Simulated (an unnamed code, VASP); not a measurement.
# Cs2ThCl6 (P-3m1): VASP beside the unnamed code

One calculation is typed for both programs; each brings its own data sets. How far apart do they land? The cell is taken from a series of runs on this material, whose earlier steps may have relaxed, scaled, displaced or heated it; both programs get it as it stands.

Method: plane waves, with VASP 6.6.1 beside it; PBE0 form with 33.9 % exact exchange, in the unnamed code.

## (1) Starting point

The cell holds 54 atoms: 12 Cs, 6 Th and 36 Cl. Cell: a = 13.079 Å, b = 13.079 Å, c = 12.031 Å, α = 90.0°, β = 90.0°, γ = 120.0°.

## (2) the unnamed code: single point, PBE0 form with 33.9 % exact exchange

The unnamed code runs on its PAW soft_1 files.

With cell and atoms fixed, the geometry can't cause a difference; cores, projectors, grids and the points listed under the comparison can.

The input, input.yaml:

```yaml
crystal:
  lattice:
    - [11.32691251283, 6.53959599, 0.0]
    - [-11.32691251141, 6.539595987552, 0.0]
    - [0.0, 0.0, 12.03132118]
  atoms:
    - { symbol: Cs, position: [5.551115123126e-17, 0.3333333333333, 0.1324075] }
    - { symbol: Cs, position: [0.3333333333333, 5.551115123126e-17, 0.1324075] }
    - { symbol: Cs, position: [0.6666666666667, 0.6666666666667, 0.1324075] }
    - { symbol: Cs, position: [1.110223024625e-16, 0.6666666666667, 0.3675925] }
    - { symbol: Cs, position: [0.3333333333333, 0.3333333333333, 0.3675925] }
    - { symbol: Cs, position: [0.6666666666667, 1.110223024625e-16, 0.3675925] }
    - { symbol: Th, position: [0.0, 0.0, 0.0] }
    - { symbol: Th, position: [0.3333333333333, 0.6666666666667, 0.0] }
    - { symbol: Th, position: [0.6666666666667, 0.3333333333333, 0.0] }
    - { symbol: Cl, position: [0.0, 0.170717, 0.378981] }
    - { symbol: Cl, position: [0.3333333333333, 0.8373836666667, 0.378981] }
    - { symbol: Cl, position: [0.6666666666667, 0.5040503333333, 0.378981] }
    - { symbol: Cl, position: [0.1626163333333, 0.4959496666667, 0.378981] }
    - { symbol: Cl, position: [0.4959496666667, 0.1626163333333, 0.378981] }
    - { symbol: Cl, position: [0.829283, 0.829283, 0.378981] }
    - { symbol: Cl, position: [0.170717, 0.0, 0.378981] }
    - { symbol: Cl, position: [0.5040503333333, 0.6666666666667, 0.378981] }
    - { symbol: Cl, position: [0.8373836666667, 0.3333333333333, 0.378981] }
    - { symbol: Cl, position: [-5.551115123126e-17, 0.829283, 0.121019] }
    - { symbol: Cl, position: [0.3333333333333, 0.4959496666667, 0.121019] }
    - { symbol: Cl, position: [0.6666666666667, 0.1626163333333, 0.121019] }
    - { symbol: Cl, position: [0.170717, 0.170717, 0.121019] }
    - { symbol: Cl, position: [0.5040503333333, 0.8373836666667, 0.121019] }
    - { symbol: Cl, position: [0.8373836666667, 0.5040503333333, 0.121019] }
    - { symbol: Cl, position: [0.1626163333333, 0.6666666666667, 0.121019] }
    - { symbol: Cl, position: [0.4959496666667, 0.3333333333333, 0.121019] }
    - { symbol: Cl, position: [0.829283, -5.551115123126e-17, 0.121019] }
    - { symbol: Cs, position: [5.551115123126e-17, 0.3333333333333, 0.6324075] }
    - { symbol: Cs, position: [0.3333333333333, 5.551115123126e-17, 0.6324075] }
    - { symbol: Cs, position: [0.6666666666667, 0.6666666666667, 0.6324075] }
    - { symbol: Cs, position: [1.110223024625e-16, 0.6666666666667, 0.8675925] }
    - { symbol: Cs, position: [0.3333333333333, 0.3333333333333, 0.8675925] }
    - { symbol: Cs, position: [0.6666666666667, 1.110223024625e-16, 0.8675925] }
    - { symbol: Th, position: [0.0, 0.0, 0.5] }
    - { symbol: Th, position: [0.3333333333333, 0.6666666666667, 0.5] }
    - { symbol: Th, position: [0.6666666666667, 0.3333333333333, 0.5] }
    - { symbol: Cl, position: [0.0, 0.170717, 0.878981] }
    - { symbol: Cl, position: [0.3333333333333, 0.8373836666667, 0.878981] }
    - { symbol: Cl, position: [0.6666666666667, 0.5040503333333, 0.878981] }
    - { symbol: Cl, position: [0.1626163333333, 0.4959496666667, 0.878981] }
    - { symbol: Cl, position: [0.4959496666667, 0.1626163333333, 0.878981] }
    - { symbol: Cl, position: [0.829283, 0.829283, 0.878981] }
    - { symbol: Cl, position: [0.170717, 0.0, 0.878981] }
    - { symbol: Cl, position: [0.5040503333333, 0.6666666666667, 0.878981] }
    - { symbol: Cl, position: [0.8373836666667, 0.3333333333333, 0.878981] }
    - { symbol: Cl, position: [-5.551115123126e-17, 0.829283, 0.621019] }
    - { symbol: Cl, position: [0.3333333333333, 0.4959496666667, 0.621019] }
    - { symbol: Cl, position: [0.6666666666667, 0.1626163333333, 0.621019] }
    - { symbol: Cl, position: [0.170717, 0.170717, 0.621019] }
    - { symbol: Cl, position: [0.5040503333333, 0.8373836666667, 0.621019] }
    - { symbol: Cl, position: [0.8373836666667, 0.5040503333333, 0.621019] }
    - { symbol: Cl, position: [0.1626163333333, 0.6666666666667, 0.621019] }
    - { symbol: Cl, position: [0.4959496666667, 0.3333333333333, 0.621019] }
    - { symbol: Cl, position: [0.829283, -5.551115123126e-17, 0.621019] }
basis:
  ecutwfc: 420.0
  ecutrho_ratio: 4
  xc_grid: 2
  fft_grid_basis: typed
  precision: f64
kpoints:
  mp_grid: { grid: [1, 1, 1] }
hamiltonian:
  xc: { preset: pbe0, exx: 0.339 }
  pseudopotentials:
    kind: paw
    paw:
      folder: soft_1
      Cl: "soft_1/Cl.paw"
      Cs: "soft_1/Cs.paw"
      Th: "soft_1/Th.paw"
scf:
  max_iter: 60
  occupations: { method: fermi_dirac, width: 0.01 }
output:
  forces: true
checkpoint:
  write: "../host.hyb.run"
  compress: false
  write_wavefunctions: true
  write_every: 100000
```

Started as:

```sh
$ dft run input.yaml --threads 8 --pin off --max-ram 17899MiB --backend cpu --events-out ev --progress --plain --runs-dir out
```

Numbers of over 12 decimals in the logs are rounded to 6 here.

The log of the run:

```text
Engine: dft, aarch64-unknown-linux-gnu
Pseudopotentials: kind: paw
Pseudopotential: Cs, paw, valence charge 9, recommended cutoff 420 eV (normal), soft_1/Cs.paw
Pseudopotential: Th, paw, valence charge 12, recommended cutoff 420 eV (normal), soft_1/Th.paw
Pseudopotential: Cl, paw, valence charge 7, recommended cutoff 420 eV (normal), soft_1/Cl.paw
Functional definition: unnamed
  parameter a_1 = 0.339
  exchange = (1 - a_1)*pbe_x + a_1*exact_x
  correlation = pbe_c
Crystal: 54 atoms, lattice volume = 1782.402 Å³
Basis set: ecut = 420 eV, 34841 PW (Γ), exchange–correlation on 180×180×162 points (8 copies of the dense FFT grid, shifted against one another)
Bands: 270, of which v1, the nominal top of the filled ones, is band 216 counted from 1 (215 counted from 0)
Symmetry: 72 space group operations
Space group: P-3m1 (ITA 164), of the structure as read, at distance tolerance 1.2e-4 Å
k-points: 1
Non-local potential: Cs, projectors of the file, l = 0: 3, l = 1: 2, l = 2: 2, l = 3: 2
Non-local potential: Th, projectors of the file, l = 0: 3, l = 1: 2, l = 2: 2, l = 3: 3
Non-local potential: Cl, projectors of the file, l = 0: 2, l = 1: 2, l = 2: 1
PAW form: soft (Blöchl's): semilocal exchange-correlation on the pseudo side does not see the compensation charge
PAW frozen core: Cs, regenerated for the run's functional, and the local potential with it (the file was generated under x = pbe(κ = 0.804, μ = 0.219515), c = pbe(β = 0.066725))
PAW frozen core: Th, regenerated for the run's functional, and the local potential with it (the file was generated under x = pbe(κ = 0.804, μ = 0.219515), c = pbe(β = 0.066725))
PAW frozen core: Cl, regenerated for the run's functional, and the local potential with it (the file was generated under x = pbe(κ = 0.804, μ = 0.219515), c = pbe(β = 0.066725))
PAW one-centre angular grid: Cs, 194 points (default); XC on 64 Gauss nodes
PAW one-centre angular grid: Th, 590 points (default); XC on 64 Gauss nodes
PAW one-centre angular grid: Cl, 110 points (default); XC on 64 Gauss nodes
Initial density: superposition of atomic densities (chi_scale 0.1, normalization cell, long waves kept (reshape's long-wave potential 0.01 eV rms))
Initial wavefunctions: pseudopotential atomic-orbital guess
Functional: x = pbe(κ = 0.804, μ = 0.219515), c = pbe(β = 0.066725), warm-up for x = 0.661 pbe(κ = 0.804, μ = 0.219515) + 0.339 exact, c = pbe(β = 0.066725)
SCF iter   1: F=—  HF=-186487.194620 eV  |F-HF|=—  |Δ(HF+E_count)|=         —  Δρ=4.43e-2  dr2=9.77e1  ethr=1.00e-1  ⟨swp⟩=4.0  Hψ=719  notcnv=0
preconditioner: auto → none  [insulator: Δε(μ)=2.348 eV  Ē_g=7.937 eV  σ=0.010 eV  W_gap=1.00  n_scr=302 (ndim 8)  ℏωp=16.7 eV  f_vac=0.000  D(μ)=0.00/eV (n_scr^D=0)]
SCF iter   2: F=—  HF=-186470.317471 eV  |F-HF|=—  |Δ(HF+E_count)|=    1.69e1  Δρ=1.92e-2  dr2=1.28e1  ethr=2.26e-2  ⟨swp⟩=4.0  Hψ=580  notcnv=0
SCF iter   3: F=—  HF=-186468.714973 eV  |F-HF|=—  |Δ(HF+E_count)|=    1.60e0  Δρ=8.70e-3  dr2=2.27e0  ethr=2.96e-3  ⟨swp⟩=5.0  Hψ=779  notcnv=0
iter 4 solved again at ethr=2.76e-5 eV; its pass at ethr=5.26e-4 eV (dr2=1.19e-1 eV) is discarded
SCF iter   4: F=—  HF=-186468.223898 eV  |F-HF|=—  |Δ(HF+E_count)|=   4.91e-1  Δρ=2.31e-3  dr2=1.30e-1  ethr=2.76e-5  ⟨swp⟩=17.0  Hψ=1607  notcnv=0
SCF iter   5: F=—  HF=-186468.185792 eV  |F-HF|=—  |Δ(HF+E_count)|=   3.81e-2  Δρ=8.47e-4  dr2=1.32e-2  ethr=2.76e-5  ⟨swp⟩=6.0  Hψ=785  notcnv=0
SCF iter   6: F=—  HF=-186468.184149 eV  |F-HF|=—  |Δ(HF+E_count)|=   1.64e-3  Δρ=3.11e-4  dr2=2.98e-3  ethr=3.05e-6  ⟨swp⟩=20.0  Hψ=876  notcnv=0  defer=2
SCF iter   7: F=-186468.182958 eV  HF=-186468.183347 eV  |F-HF|=3.89e-4  |Δ(HF+E_count)|=   8.01e-4  Δρ=1.22e-4  dr2=4.74e-4  ethr=6.89e-7  ⟨swp⟩=20.0  Hψ=697  notcnv=1  defer=2
SCF 1 stopped early in 7 iterations: F = -186468.182958 eV  dr2 = 4.74e-4
  greatest PAW one-centre occupation: 0.980 electrons in one spin orbital (limit 2), on the Th atom at site 35 (counted from 0), in its partial waves of l = 0
Initial density: handed on by an earlier stage of this run
Initial wavefunctions: those handed on with the density
Functional: x = 0.661 pbe(κ = 0.804, μ = 0.219515) + 0.339 exact, c = pbe(β = 0.066725)
Exchange kernel: α = 0.3390, full range, Wigner–Seitz truncation, v(0) = 5063.9640 eV·Å³, q-mesh 1×1×1, nearest image of the exchange supercell L = 12.03 Å, pair-density grid 60×60×54, without the augmentation charges, whose exchange is taken in its separable form (sized by the pseudopotential files, 80×80×81 at the most)
Frozen-core exchange: fock
SCF iter   1: F=—  HF=-186569.658890 eV  |F-HF|=—  |Δ(HF+E_count)|=         —  Δρ=6.06e-3  dr2=1.75e0  ethr=1.10e-6  ⟨swp⟩=19.0  Hψ=1884  notcnv=1
[...]
SCF iter   8: F=-186569.395671 eV  HF=-186569.395746 eV  |F-HF|=7.46e-5  |Δ(HF+E_count)|=   1.22e-4  Δρ=3.75e-5  dr2=8.50e-5  ethr=4.21e-8  ⟨swp⟩=4.0  Hψ=785  notcnv=0
SCF 2 stopped early in 8 iterations: F = -186569.395671 eV  dr2 = 8.50e-5
  Residual-converged pass: ⟨swp⟩=5.0  Hψ=888  notcnv=0  max |occ|·‖R‖ = 5.8e-6 eV (tolerance 6.7e-6 eV)  dr2=8.64e-5  dr2_onsite=1.14e-6  max |Δocc| = 0.0e0
  greatest PAW one-centre occupation: 0.986 electrons in one spin orbital (limit 2), on the Th atom at site 35 (counted from 0), in its partial waves of l = 0
hybrid outer 1: dexx = +4.301e-1 eV, tail = 6.96e-4 eV
Exchange kernel: α = 0.3390, full range, Wigner–Seitz truncation, v(0) = 5063.9640 eV·Å³, q-mesh 1×1×1, nearest image of the exchange supercell L = 12.03 Å, pair-density grid 60×60×54, without the augmentation charges, whose exchange is taken in its separable form (sized by the pseudopotential files, 80×80×81 at the most)
Frozen-core exchange: fock
SCF iter   1: F=—  HF=-186569.390580 eV  |F-HF|=—  |Δ(HF+E_count)|=         —  Δρ=4.85e-5  dr2=1.25e-4  ethr=8.06e-7  ⟨swp⟩=15.0  Hψ=713  notcnv=0
preconditioner: auto → none  [insulator: Δε(μ)=7.919 eV  Ē_g=14.427 eV  σ=0.010 eV  W_gap=1.00  n_scr=302 (ndim 8)  ℏωp=17.5 eV  f_vac=0.031  D(μ)=0.00/eV (n_scr^D=0)]
SCF iter   2: F=—  HF=-186569.390552 eV  |F-HF|=—  |Δ(HF+E_count)|=   2.82e-5  Δρ=1.89e-5  dr2=5.71e-6  ethr=2.63e-8  ⟨swp⟩=4.0  Hψ=654  notcnv=0
SCF iter   3: F=—  HF=-186569.390569 eV  |F-HF|=—  |Δ(HF+E_count)|=   1.75e-5  Δρ=6.16e-6  dr2=1.19e-6  ethr=6.67e-10  ⟨swp⟩=13.0  Hψ=1046  notcnv=0
SCF iter   4: F=—  HF=-186569.390569 eV  |F-HF|=—  |Δ(HF+E_count)|=   3.89e-7  Δρ=2.21e-6  dr2=1.95e-7  ethr=2.29e-10  ⟨swp⟩=3.0  Hψ=618  notcnv=0
SCF iter   5: F=—  HF=-186569.390569 eV  |F-HF|=—  |Δ(HF+E_count)|=   6.66e-7  Δρ=1.63e-6  dr2=5.86e-8  ethr=2.33e-11  ⟨swp⟩=20.0  Hψ=1112  notcnv=1  defer=2
SCF iter   6: F=-186569.390569 eV  HF=-186569.390569 eV  |F-HF|=3.58e-9  |Δ(HF+E_count)|=   2.07e-8  Δρ=5.22e-7  dr2=9.51e-9  ethr=1.23e-11  ⟨swp⟩=3.0  Hψ=604  notcnv=0
SCF 3 converged in 6 iterations: F = -186569.390569 eV  dr2 = 9.51e-9
  Residual-converged pass: ⟨swp⟩=3.0  Hψ=596  notcnv=0  max |occ|·‖R‖ = 2.2e-6 eV (tolerance 2.3e-6 eV)  dr2=9.85e-9  dr2_onsite=3.60e-10  max |Δocc| = 0.0e0
hybrid outer 2: dexx = +2.428e-5 eV, tail = 1.63e-7 eV, Δε = 5.85e-3 eV (about 1.14e-4 eV left of the loop's levels), ΔF = 1.77e-3 eV/Å (tail 4.23e-4)
hybrid SCF converged: 2 outer / 14 inner (+7 warm-up), last move |dexx| = 2.43e-5 eV, tail = 1.63e-7 eV
Stability not checked: this state was not tested for a lower state beside it, because the functional holds exact exchange (a hybrid, or Hartree-Fock), whose exchange loop this test does not read (fock_operator; see scf.lower_state_search)
Free energy (F): -186569.390572 eV
Frozen-core exchange: fock
Harris-Foulkes:  -186569.390572 eV  (|F-HF|=3.58e-9)
Internal energy: -186569.390572 eV  (E = F + TS)
E sigma→0 (E₀):  -186569.390572 eV
Fermi energy:    4.618814 eV
--- Per-component energies (eV) ---
  E_band       = -2959.453432
  E_kinetic    = 8579.134564
  E_local      = -15836.796430  (includes V_loc(G=0)·N_el)
  E_nonlocal   = 2273.514908
  E_hartree    = 5240.832657
  E_xc         = -6612.012189
  E_vxc        = -4803.515866  (∫ρ·V_xc dr)
  E_exx        = -1442.388798  (= α·E_x^exact, valence–valence)
  E_paw        = -157203.289693  (= ΣΔE_a)
  E_vpaw       = -768.680188  (= ΣTr[D̂ρ^β])
  E_aug_tail   = 0.003822  (compensation charges beyond the density's cutoff)
  E_ewald      = -21558.527069
  E_core_change = -9.862370  (= ΣΔE_core)
  E_smearing   = -0.000000  (= −TS)
  E_closure    = 0.000027  (closes the sum)
  Σ components = -186569.390572   (vs F -186569.390572, Δ=0.00e0)
--- Forces (eV/Å), atoms counted from 1 ---
  atom   1  Cs     0.00000000     0.00000000     0.01318778
  atom   2  Cs     0.00000000     0.00000000     0.01318778
  atom   3  Cs    -0.00000000     0.00000000     0.01318778
  atom   4  Cs    -0.00000000    -0.00000000    -0.01318778
  atom   5  Cs    -0.00000000    -0.00000000    -0.01318778
  atom   6  Cs    -0.00000000     0.00000000    -0.01318778
  atom   7  Th    -0.00000000    -0.00000000    -0.00000000
  atom   8  Th     0.00000000     0.00000000    -0.00000000
  atom   9  Th     0.00000000    -0.00000000     0.00000000
  atom  10  Cl    -0.03628361     0.02094835    -0.03484966
  atom  11  Cl    -0.03628361     0.02094835    -0.03484966
  atom  12  Cl    -0.03628361     0.02094835    -0.03484966
  atom  13  Cl    -0.00000000    -0.04189670    -0.03484966
  atom  14  Cl    -0.00000000    -0.04189670    -0.03484966
  atom  15  Cl    -0.00000000    -0.04189670    -0.03484966
  atom  16  Cl     0.03628361     0.02094835    -0.03484966
  atom  17  Cl     0.03628361     0.02094835    -0.03484966
  atom  18  Cl     0.03628361     0.02094835    -0.03484966
  atom  19  Cl     0.03628361    -0.02094835     0.03484966
  atom  20  Cl     0.03628361    -0.02094835     0.03484966
  atom  21  Cl     0.03628361    -0.02094835     0.03484966
  atom  22  Cl     0.00000000     0.04189670     0.03484966
  atom  23  Cl     0.00000000     0.04189670     0.03484966
  atom  24  Cl     0.00000000     0.04189670     0.03484966
[...]
atom  47  Cl     0.03628361    -0.02094835     0.03484966
  atom  48  Cl     0.03628361    -0.02094835     0.03484966
  atom  49  Cl     0.00000000     0.04189670     0.03484966
  atom  50  Cl     0.00000000     0.04189670     0.03484966
  atom  51  Cl     0.00000000     0.04189670     0.03484966
  atom  52  Cl    -0.03628361    -0.02094835     0.03484966
  atom  53  Cl    -0.03628361    -0.02094835     0.03484966
  atom  54  Cl    -0.03628361    -0.02094835     0.03484966
  max |Σ_I F_I| component: 1.25e-16 eV/Å
--- Band table (eV) ---
  k-point 0: bands = [... 212 lower, 0.5567, 0.5759, 0.5759, 0.6616, 8.5830, 8.5830, 8.6797, 8.8335, ... 25 higher]
  guard bands above this table: 25 of the run's 270 bands. The solve was not asked for them (output.publish_guard_bands: true or output.eigenvalues: true publishes all)
```

Elapsed: 97 s, on 8 threads of Arm Neoverse V2, shared host; peak memory 4.1 GiB.

[end of part 1 of 2]

[Lines on the potential files, build, host, timing and source positions are cut from VASP's logs without a mark.]

[Logs are printed without paths, hosts, clocks, repeated set-up lines and the standing remarks that a program may print on its own settings, such as how far it seeks lower states.]

[Hosts, paths, dates, database ids (printed as entryN), source tags and the programs' standing remarks are cut or masked in the printed files.]

[VASP runs that did not converge can be left out without a line of their own.]
